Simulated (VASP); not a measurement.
# G0W0 gap of AlN against strain, part 2 of 4

Wanted: the deformation potential of the gap of AlN, from G0W0. The cell is of the zinc-blende type, one of the forms listed for this formula. The start is a computed cell from the Materials Project.

VASP 6.6.1, plane waves and PAW; the level of theory is named at each step.

So far, gap on the k-mesh (eV): step 3 (empty bands) 3.31.

## 4. G0W0

This step: G0W0 on PBE; plane waves and PAW (Al_GW, N_GW) (VASP 6.6.1).

One pass of GW corrects the levels to first order, with G and W from the starting orbitals.

The input, INCAR:

```
SYSTEM = AlN
PREC = Accurate
ENCUT = 450
ISMEAR = 0
SIGMA = 0.01
LREAL = .FALSE.
GGA = PE
NBANDS = 88
ALGO = EVGW0
NELMGW = 1
ENCUTGW = 150
NOMEGA = 48
PRECFOCK = Fast
NBANDSGW = 16
LWAVE = .FALSE.
LCHARG = .FALSE.
```

The input, POSCAR:

```
AlN
1.0
    0.0000000000      2.1839935596      2.1839935596
    2.1839935596      0.0000000000      2.1839935596
    2.1839935596      2.1839935596      0.0000000000
Al N
1 1
Direct
    0.0000000000      0.0000000000      0.0000000000
    0.2500000000      0.2500000000      0.2500000000
```

The input, KPOINTS:

```
Automatic mesh
0
Gamma
6 6 6
0 0 0
```

Potentials, in the order of the species: Al_GW and N_GW (PBE family, release 64).

Command:

```console
> mpirun -np 8 vasp_std
```

Log:

```text
[banner, memory and clock lines left out]
running    8 mpi-ranks, on    1 nodes
 distrk:  each k-point on    8 cores,    1 groups
 distr:  one band on    1 cores,    8 groups

 POSCAR found type information on POSCAR AlN
 POSCAR found :  2 types and       2 ions
 [... a notice as in an earlier step ...]

|                                                                             |
|           W    W    AA    RRRRR   N    N  II  N    N   GGGG   !!!           |
|           W    W   A  A   R    R  NN   N  II  NN   N  G    G  !!!           |
|           W    W  A    A  R    R  N N  N  II  N N  N  G       !!!           |
|           W WW W  AAAAAA  RRRRR   N  N N  II  N  N N  G  GGG   !            |
|           WW  WW  A    A  R   R   N   NN  II  N   NN  G    G                |
|           W    W  A    A  R    R  N    N  II  N    N   GGGG   !!!           |
|                                                                             |
|     The default for ENCUTGWSOFT is different in this version of VASP.       |
|     please manually set ENCUTGWSOFT =150 in the INCAR file.                 |
|                                                                             |

 LDA part: xc-table for (Slater+PW92), standard interpolation
 found WAVECAR, reading the header
 POSCAR, INCAR and KPOINTS ok, starting setup
 FFT: planning ... GRIDC
 FFT: planning ... GRID_SOFT
 FFT: planning ... GRID
 reading WAVECAR
 the WAVECAR file was read successfully
 initial charge from wavefunction
 available memory per node:     64.17 GB, setting MAXMEM to     65706

 The Fermi energy was updated, please check that it is located mid-gap
 values below the HOMO (VB) or above the LUMO (CB) will cause erroneous energies
 E-fermi :   6.6098

 calculate exact exchange contribution
 the WAVEDER file was read successfully
energies w=
    0.000    0.000    0.729    0.000    1.454    0.000    2.174    0.000
    2.886    0.000    3.587    0.000    4.277    0.000    4.955    0.000
    5.620    0.000    6.272    0.000    6.913    0.000    7.544    0.000
    8.166    0.000    8.780    0.000    9.389    0.000    9.994    0.000
   10.598    0.000   11.203    0.000   11.813    0.000   12.429    0.000
   13.055    0.000   13.694    0.000   14.351    0.000   15.028    0.000
   15.732    0.000   16.466    0.000   17.238    0.000   18.055    0.000
   18.926    0.000   19.860    0.000   20.871    0.000   21.973    0.000
   23.185    0.000   24.531    0.000   26.043    0.000   27.759    0.000
   29.730    0.000   32.028    0.000   34.748    0.000   38.028    0.000
   42.066    0.000   47.166    0.000   53.814    0.000   62.838    0.000
   75.770    0.000   95.804    0.000  130.883    0.000  207.746    0.000
 responsefunction array rank=      96
 LDA part: xc-table for (Slater+PW92), standard interpolation

 min. memory requirement per mpi rank    107.6 MB, per node    861.0 MB

 allocating   6 responsefunctions rank=    96
 shmem allocating  48 responsefunctions rank=    96
 response function shared by NCSHMEM nodes    1
 Doing            6  frequencies on each core in blocks of           48
NQ=   1    0.0000    0.0000    0.0000,
|.........|.........|.........|.........|.........|.........|.........|.........
 performed        190000 updates of chi_q(r,r)
 total number of BLAS operations         12.05 Gflops
NQ=   2    0.1667    0.0000    0.0000,
|.........|.........|.........|.........|.........|.........|.........|.........
 performed        571000 updates of chi_q(r,r)
 total number of BLAS operations         33.09 Gflops
NQ=   3    0.3333    0.0000    0.0000,
|.........|.........|.........|.........|.........|.........|.........|.........
 performed        952000 updates of chi_q(r,r)
 total number of BLAS operations         58.93 Gflops
NQ=   4    0.5000    0.0000    0.0000,
|.........|.........|.........|.........|.........|.........|.........|.........
 performed       1266000 updates of chi_q(r,r)
 total number of BLAS operations         79.29 Gflops
NQ=   5    0.1667    0.1667    0.0000,
|.........|.........|.........|.........|.........|.........|.........|.........
 performed       1647000 updates of chi_q(r,r)
 total number of BLAS operations        101.35 Gflops
NQ=   6    0.3333    0.1667    0.0000,
|.........|.........|.........|.........|.........|.........|.........|.........
 performed       2270000 updates of chi_q(r,r)
 total number of BLAS operations        137.41 Gflops
NQ=   7    0.5000    0.1667    0.0000,
|.........|.........|.........|.........|.........|.........|.........|.........
 performed       2893000 updates of chi_q(r,r)
 total number of BLAS operations        173.47 Gflops
NQ=   8   -0.3333    0.1667    0.0000,
|.........|.........|.........|.........|.........|.........|.........|.........
 performed       3516000 updates of chi_q(r,r)
 total number of BLAS operations        209.53 Gflops
NQ=   9   -0.1667    0.1667    0.0000,
|.........|.........|.........|.........|.........|.........|.........|.........
 performed       4049000 updates of chi_q(r,r)
 total number of BLAS operations        241.85 Gflops
NQ=  10    0.3333    0.3333    0.0000,
|.........|.........|.........|.........|.........|.........|.........|.........
 performed       4430000 updates of chi_q(r,r)
 total number of BLAS operations        263.40 Gflops
NQ=  11    0.5000    0.3333    0.0000,
|.........|.........|.........|.........|.........|.........|.........|.........
 performed       5053000 updates of chi_q(r,r)
 total number of BLAS operations        302.93 Gflops
NQ=  12   -0.3333    0.3333    0.0000,
|.........|.........|.........|.........|.........|.........|.........|.........
 performed       5586000 updates of chi_q(r,r)
 total number of BLAS operations        336.75 Gflops
NQ=  13    0.5000    0.5000    0.0000,
|.........|.........|.........|.........|.........|.........|.........|.........
 performed       5860000 updates of chi_q(r,r)
 total number of BLAS operations        355.35 Gflops
NQ=  14    0.5000    0.3333    0.1667,
|.........|.........|.........|.........|.........|.........|.........|.........
 performed       6568000 updates of chi_q(r,r)
 total number of BLAS operations        397.26 Gflops
NQ=  15   -0.3333    0.3333    0.1667,
|.........|.........|.........|.........|.........|.........|.........|.........
 performed       7231000 updates of chi_q(r,r)
 total number of BLAS operations        442.18 Gflops
NQ=  16   -0.3333    0.5000    0.1667,
|.........|.........|.........|.........|.........|.........|.........|.........
 performed       7767000 updates of chi_q(r,r)
 total number of BLAS operations        478.51 Gflops
 resolving degeneracies of screened two electron integrals

 calculate QP shifts <psi_nk| G(iteration)W_0 |psi_nk>: iteration 1
 entering main loop
```

Wall time 85 s (8 MPI ranks of Intel Xeon Platinum 8259CL at 2.50GHz (Skylake/Cascade Lake), shared host); peak memory 1.4 GiB.

Parts of OUTCAR (step 4):

```text
The static configuration has the point symmetry T_d .

 Found     16 irreducible k-points:

   k-points           NKPTS =     16   k-points in BZ     NKDIM =    216   number of bands    NBANDS=     88

   NELECT =       8.0000    total number of electrons

 E-fermi :   6.6098

 QP shifts <psi_nk| G(iteration)W_0 |psi_nk>: iteration 1
 for sc-GW calculations column KS-energies equals QP-energies in previous step
 and V_xc(KS)=  KS-energies - (<T + V_ion + V_H > + <T+V_H+V_ion>^1  + <V_x>^1)
 k-point   1 :       0.0000    0.0000    0.0000
  band No.  KS-energies  QP-energies   sigma(KS)   V_xc(KS)     V^pw_x(r,r')   Z            occupation Imag(sigma)
      1     -10.0369     -11.5418     -16.8699     -14.7944     -24.7739       0.7251       2.0000       1.2757
      2       4.9525       4.0852     -17.8773     -16.7599     -20.7766       0.7762       2.0000       0.0942
      3       4.9525       4.0852     -17.8773     -16.7599     -20.7766       0.7762       2.0000       0.0942
      4       4.9525       4.0852     -17.8773     -16.7599     -20.7766       0.7762       2.0000       0.0942
      5       9.1393       9.8692     -11.6019     -12.5058      -7.8648       0.8075       0.0000      -0.0569
      6      17.5014      18.4613      -9.0778     -10.2759      -4.0489       0.8012       0.0000      -0.1251
      7      17.5014      18.4613      -9.0778     -10.2759      -4.0489       0.8012       0.0000      -0.1251
      8      17.5014      18.4613      -9.0778     -10.2759      -4.0489       0.8012       0.0000      -0.1251
    ...

 k-point   2 :       0.1667    0.0000    0.0000
  band No.  KS-energies  QP-energies   sigma(KS)   V_xc(KS)     V^pw_x(r,r')   Z            occupation Imag(sigma)
      1      -9.6397     -11.1105     -17.0414     -15.0025     -24.8824       0.7214       2.0000       1.2191
      2       3.0965       2.0634     -16.4954     -15.1461     -19.5751       0.7657       2.0000       0.1051
      3       4.8201       3.9334     -17.7976     -16.6541     -20.7257       0.7755       2.0000       0.0946
      4       4.8201       3.9334     -17.7976     -16.6541     -20.7257       0.7755       2.0000       0.0946
      5      10.5619      11.3974     -12.2151     -13.2611      -8.3273       0.7988       0.0000      -0.0610
      6      16.5923      17.5576      -9.7091     -10.9224      -4.7102       0.7956       0.0000      -0.1266
      7      17.6686      18.6127      -9.1456     -10.3306      -4.0135       0.7967       0.0000      -0.1463
      8      17.6686      18.6127      -9.1456     -10.3306      -4.0135       0.7967       0.0000      -0.1463
    ...

 k-point   3 :       0.3333    0.0000    0.0000
  band No.  KS-energies  QP-energies   sigma(KS)   V_xc(KS)     V^pw_x(r,r')   Z            occupation Imag(sigma)
      1      -8.6540     -10.0796     -17.6379     -15.6658     -25.3219       0.7228       2.0000       1.0837
      2       0.3998      -0.8277     -15.1899     -13.5248     -18.9720       0.7372       2.0000       0.1649
      3       4.5801       3.6627     -17.6799     -16.4920     -20.6652       0.7722       2.0000       0.0957
      4       4.5801       3.6627     -17.6799     -16.4920     -20.6652       0.7722       2.0000       0.0957
      5      11.9551      12.8195     -11.0912     -12.1702      -6.7842       0.8011       0.0000      -0.0759
      6      15.3477      16.3215     -11.1419     -12.4060      -6.0140       0.7703       0.0000      -0.1406
      7      16.6777      17.5067      -8.8776      -9.9107      -3.9007       0.8024       0.0000      -0.1386
      8      16.6777      17.5067      -8.8776      -9.9107      -3.9007       0.8024       0.0000      -0.1386
    ...

[... 7 parts as in an earlier step ...]

[... 5 further parts left out ...]
```

This step gave:

- quasiparticle gap on the mesh: 4.628 eV
- smallest direct quasiparticle gap on the mesh: 5.784 eV
- gap of the starting orbitals on the mesh: 3.315 eV

GW takes the gap from 3.315 to 4.628 eV. The value holds for 88 bands, ENCUTGW = 150 eV and this mesh, and isn't shown to be converged in them.

## 5. Ground state of a strained cell, scale 0.94

This step: PBE; plane waves and PAW (Al_GW, N_GW) (VASP 6.6.1).

The volume is scaled by 0.94, at the same cutoff, mesh and band count, and the chain is run again.

The input, INCAR:

```
SYSTEM = AlN
PREC = Accurate
ENCUT = 450
EDIFF = 1E-08
NELM = 100
ISMEAR = 0
SIGMA = 0.01
LREAL = .FALSE.
ALGO = Normal
GGA = PE
NBANDS = 10
LORBIT = 11
LWAVE = .TRUE.
LCHARG = .FALSE.
KPAR = 8
```

The input, POSCAR:

```
AlN
1.0
    0.0000000000      2.1394097525      2.1394097525
    2.1394097525      0.0000000000      2.1394097525
    2.1394097525      2.1394097525      0.0000000000
Al N
1 1
Direct
    0.0000000000      0.0000000000      0.0000000000
    0.2500000000      0.2500000000      0.2500000000
```

KPOINTS is that of step 4.

Command:

```console
> mpirun -np 8 vasp_std
```

Log:

```text
[banner, memory and clock lines left out]
running    8 mpi-ranks, on    1 nodes
 distrk:  each k-point on    1 cores,    8 groups
 distr:  one band on    1 cores,    1 groups

 POSCAR found type information on POSCAR AlN
 POSCAR found :  2 types and       2 ions
 [... a notice as in an earlier step ...]

 LDA part: xc-table for (Slater+PW92), standard interpolation
 POSCAR, INCAR and KPOINTS ok, starting setup
 FFT: planning ... GRIDC
 FFT: planning ... GRID_SOFT
 FFT: planning ... GRID
 WAVECAR not read
 entering main loop
       N       E                     dE             d eps       ncg     rms          rms(c)
DAV:   1     0.143431120222E+02    0.14343E+02   -0.44047E+03   336   0.661E+02
DAV:   2    -0.164092715915E+02   -0.30752E+02   -0.28828E+02   382   0.177E+02
DAV:   3    -0.172541087587E+02   -0.84484E+00   -0.84360E+00   382   0.246E+01
DAV:   4    -0.172594886570E+02   -0.53799E-02   -0.53792E-02   414   0.243E+00
DAV:   5    -0.172595836656E+02   -0.95009E-04   -0.95008E-04   406   0.281E-01    0.880E+00
DAV:   6    -0.148055048031E+02    0.24541E+01   -0.12025E+01   426   0.254E+01    0.217E+00
DAV:   7    -0.147791849215E+02    0.26320E-01   -0.11817E-01   366   0.267E+00    0.141E+00
DAV:   8    -0.147718870424E+02    0.72979E-02   -0.24841E-02   344   0.270E+00    0.170E-01
DAV:   9    -0.147717006010E+02    0.18644E-03   -0.13932E-03   472   0.322E-01    0.643E-02
DAV:  10    -0.147718173243E+02   -0.11672E-03   -0.13787E-04   352   0.899E-02    0.142E-02
DAV:  11    -0.147718157133E+02    0.16110E-05   -0.73611E-06   426   0.255E-02    0.207E-03
DAV:  12    -0.147718159329E+02   -0.21965E-06   -0.26026E-07   366   0.471E-03    0.534E-04
DAV:  13    -0.147718159092E+02    0.23693E-07   -0.32675E-09   256   0.463E-04    0.517E-05
DAV:  14    -0.147718159099E+02   -0.69286E-09   -0.33138E-10   210   0.206E-04
   1 F= -.14771816E+02 E0= -.14771816E+02  d E =-.350420E-15
 writing wavefunctions
```

Run time: 3.4 s. Hardware: 8 MPI ranks; peak memory 1.1 GiB; 21 s of CPU time.

OUTCAR, selected parts (step 5):

```text
   ENCUT  =  450.0 eV  33.07 Ry    5.75 a.u.   5.23  5.23  5.23*2*pi/ulx,y,z

   NELECT =       8.0000    total number of electrons

 E-fermi :   5.5400

 k-point     1 :       0.0000    0.0000    0.0000
  band No.  band energies     occupation
      1      -9.8710      2.00000
      2       5.4889      2.00000
      3       5.4889      2.00000
      4       5.4889      2.00000
      5      10.2318      0.00000
      6      18.6607      0.00000
      7      18.6607      0.00000
      8      18.6607      0.00000
      9      23.6718      0.00000
    ...

  Total        2.0782216      2.0782216      2.0782216      0.0000000      0.0000000      0.0000000
  in kB      170.0162897    170.0162897    170.0162897      0.0000000      0.0000000      0.0000000
  external PRESSURE =     170.0162897 kB  Pullay stress =       0.0000000 kB

 POSITION                                       TOTAL-FORCE (eV/Angst)
 -----------------------------------------------------------------------------------
      0.00000      0.00000      0.00000        -0.000000     -0.000000     -0.000000
      1.06970      1.06970      1.06970         0.000000      0.000000      0.000000
 -----------------------------------------------------------------------------------
    total drift:                               -0.000000     -0.000000     -0.000000

  FREE ENERGIE OF THE ION-ELECTRON SYSTEM (eV)
  ---------------------------------------------------
  free  energy   TOTEN  =       -14.7718159099 eV

  energy  without entropy=      -14.7718159099  energy(sigma->0) =      -14.77181591

[... 4 parts as in an earlier step ...]

[... 12 further parts left out ...]
```

Numbers from this step:

- free energy (TOTEN): -14.77 eV
- Fermi energy: 5.54 eV
- pressure: 17.00 GPa
- gap on the k-mesh: 3.342 eV
- least direct gap on the k-mesh: 4.743 eV

The run ends at a pressure of 17.00 GPa.

## 6. Empty bands, scale 0.94

The empty bands are made again, for the run that follows.

The input, INCAR:

```
SYSTEM = AlN
PREC = Accurate
ENCUT = 450
ISMEAR = 0
SIGMA = 0.01
LREAL = .FALSE.
GGA = PE
NBANDS = 88
ALGO = Exact
NELM = 1
LWAVE = .TRUE.
LCHARG = .FALSE.
LOPTICS = .TRUE.
NEDOS = 1000
CSHIFT = 0.1
```

POSCAR is that of step 5.

KPOINTS is that of step 5.

Command:

```console
> mpirun -np 8 vasp_std
```

Log:

```text
[... set-up lines as in an earlier step ...]
 entering main loop
       N       E                     dE             d eps       ncg     rms          rms(c)
DIA:   1    -0.147718159096E+02   -0.14772E+02    0.00000E+00     0   0.000E+00
   1 F= -.14771816E+02 E0= -.14771816E+02  d E =-.228414-105
 writing wavefunctions
 optical routines
 imaginary and real dielectric function
 recalculating local potential from charge density
 direction            1
 direction            2
 direction            3
```

It took 4 s on 8 MPI ranks; peak memory 0.9 GiB; 24 s of CPU time.

OUTCAR, selected parts (step 6):

```text
  Total        2.0781064      2.0781064      2.0781064     -0.0000000     -0.0000000      0.0000000
  in kB      170.0068661    170.0068661    170.0068661     -0.0000000     -0.0000000      0.0000000
  external PRESSURE =     170.0068661 kB  Pullay stress =       0.0000000 kB

 POSITION                                       TOTAL-FORCE (eV/Angst)
 -----------------------------------------------------------------------------------
      0.00000      0.00000      0.00000         0.000000      0.000000      0.000000
      1.06970      1.06970      1.06970        -0.000000     -0.000000     -0.000000
 -----------------------------------------------------------------------------------
    total drift:                               -0.000000     -0.000000     -0.000000

  FREE ENERGIE OF THE ION-ELECTRON SYSTEM (eV)
  ---------------------------------------------------
  free  energy   TOTEN  =       -14.7718159096 eV

  energy  without entropy=      -14.7718159096  energy(sigma->0) =      -14.77181591

[... 2 parts as in an earlier step ...]

[... 1 further part left out ...]
[key lines of the parts left out:]
E-fermi :   5.6418
```

[end of part 2 of 4]

[Lines on the potential files, build, host, timing and source positions are cut from VASP's logs without a mark.]

[Logs are printed without paths, hosts, clocks, repeated set-up lines and the standing remarks that a program may print on its own settings, such as how far it seeks lower states.]

[Hosts, paths, dates, database ids (printed as entryN), source tags and the programs' standing remarks are cut or masked in the printed files.]

[Pressures printed for these runs are not shown converged in the cutoff: they can be off by several GPa and have the wrong sign.]

[In band tables of VASP the shares of atoms and orbitals are scaled to a sum of 1 inside the atoms' spheres.]
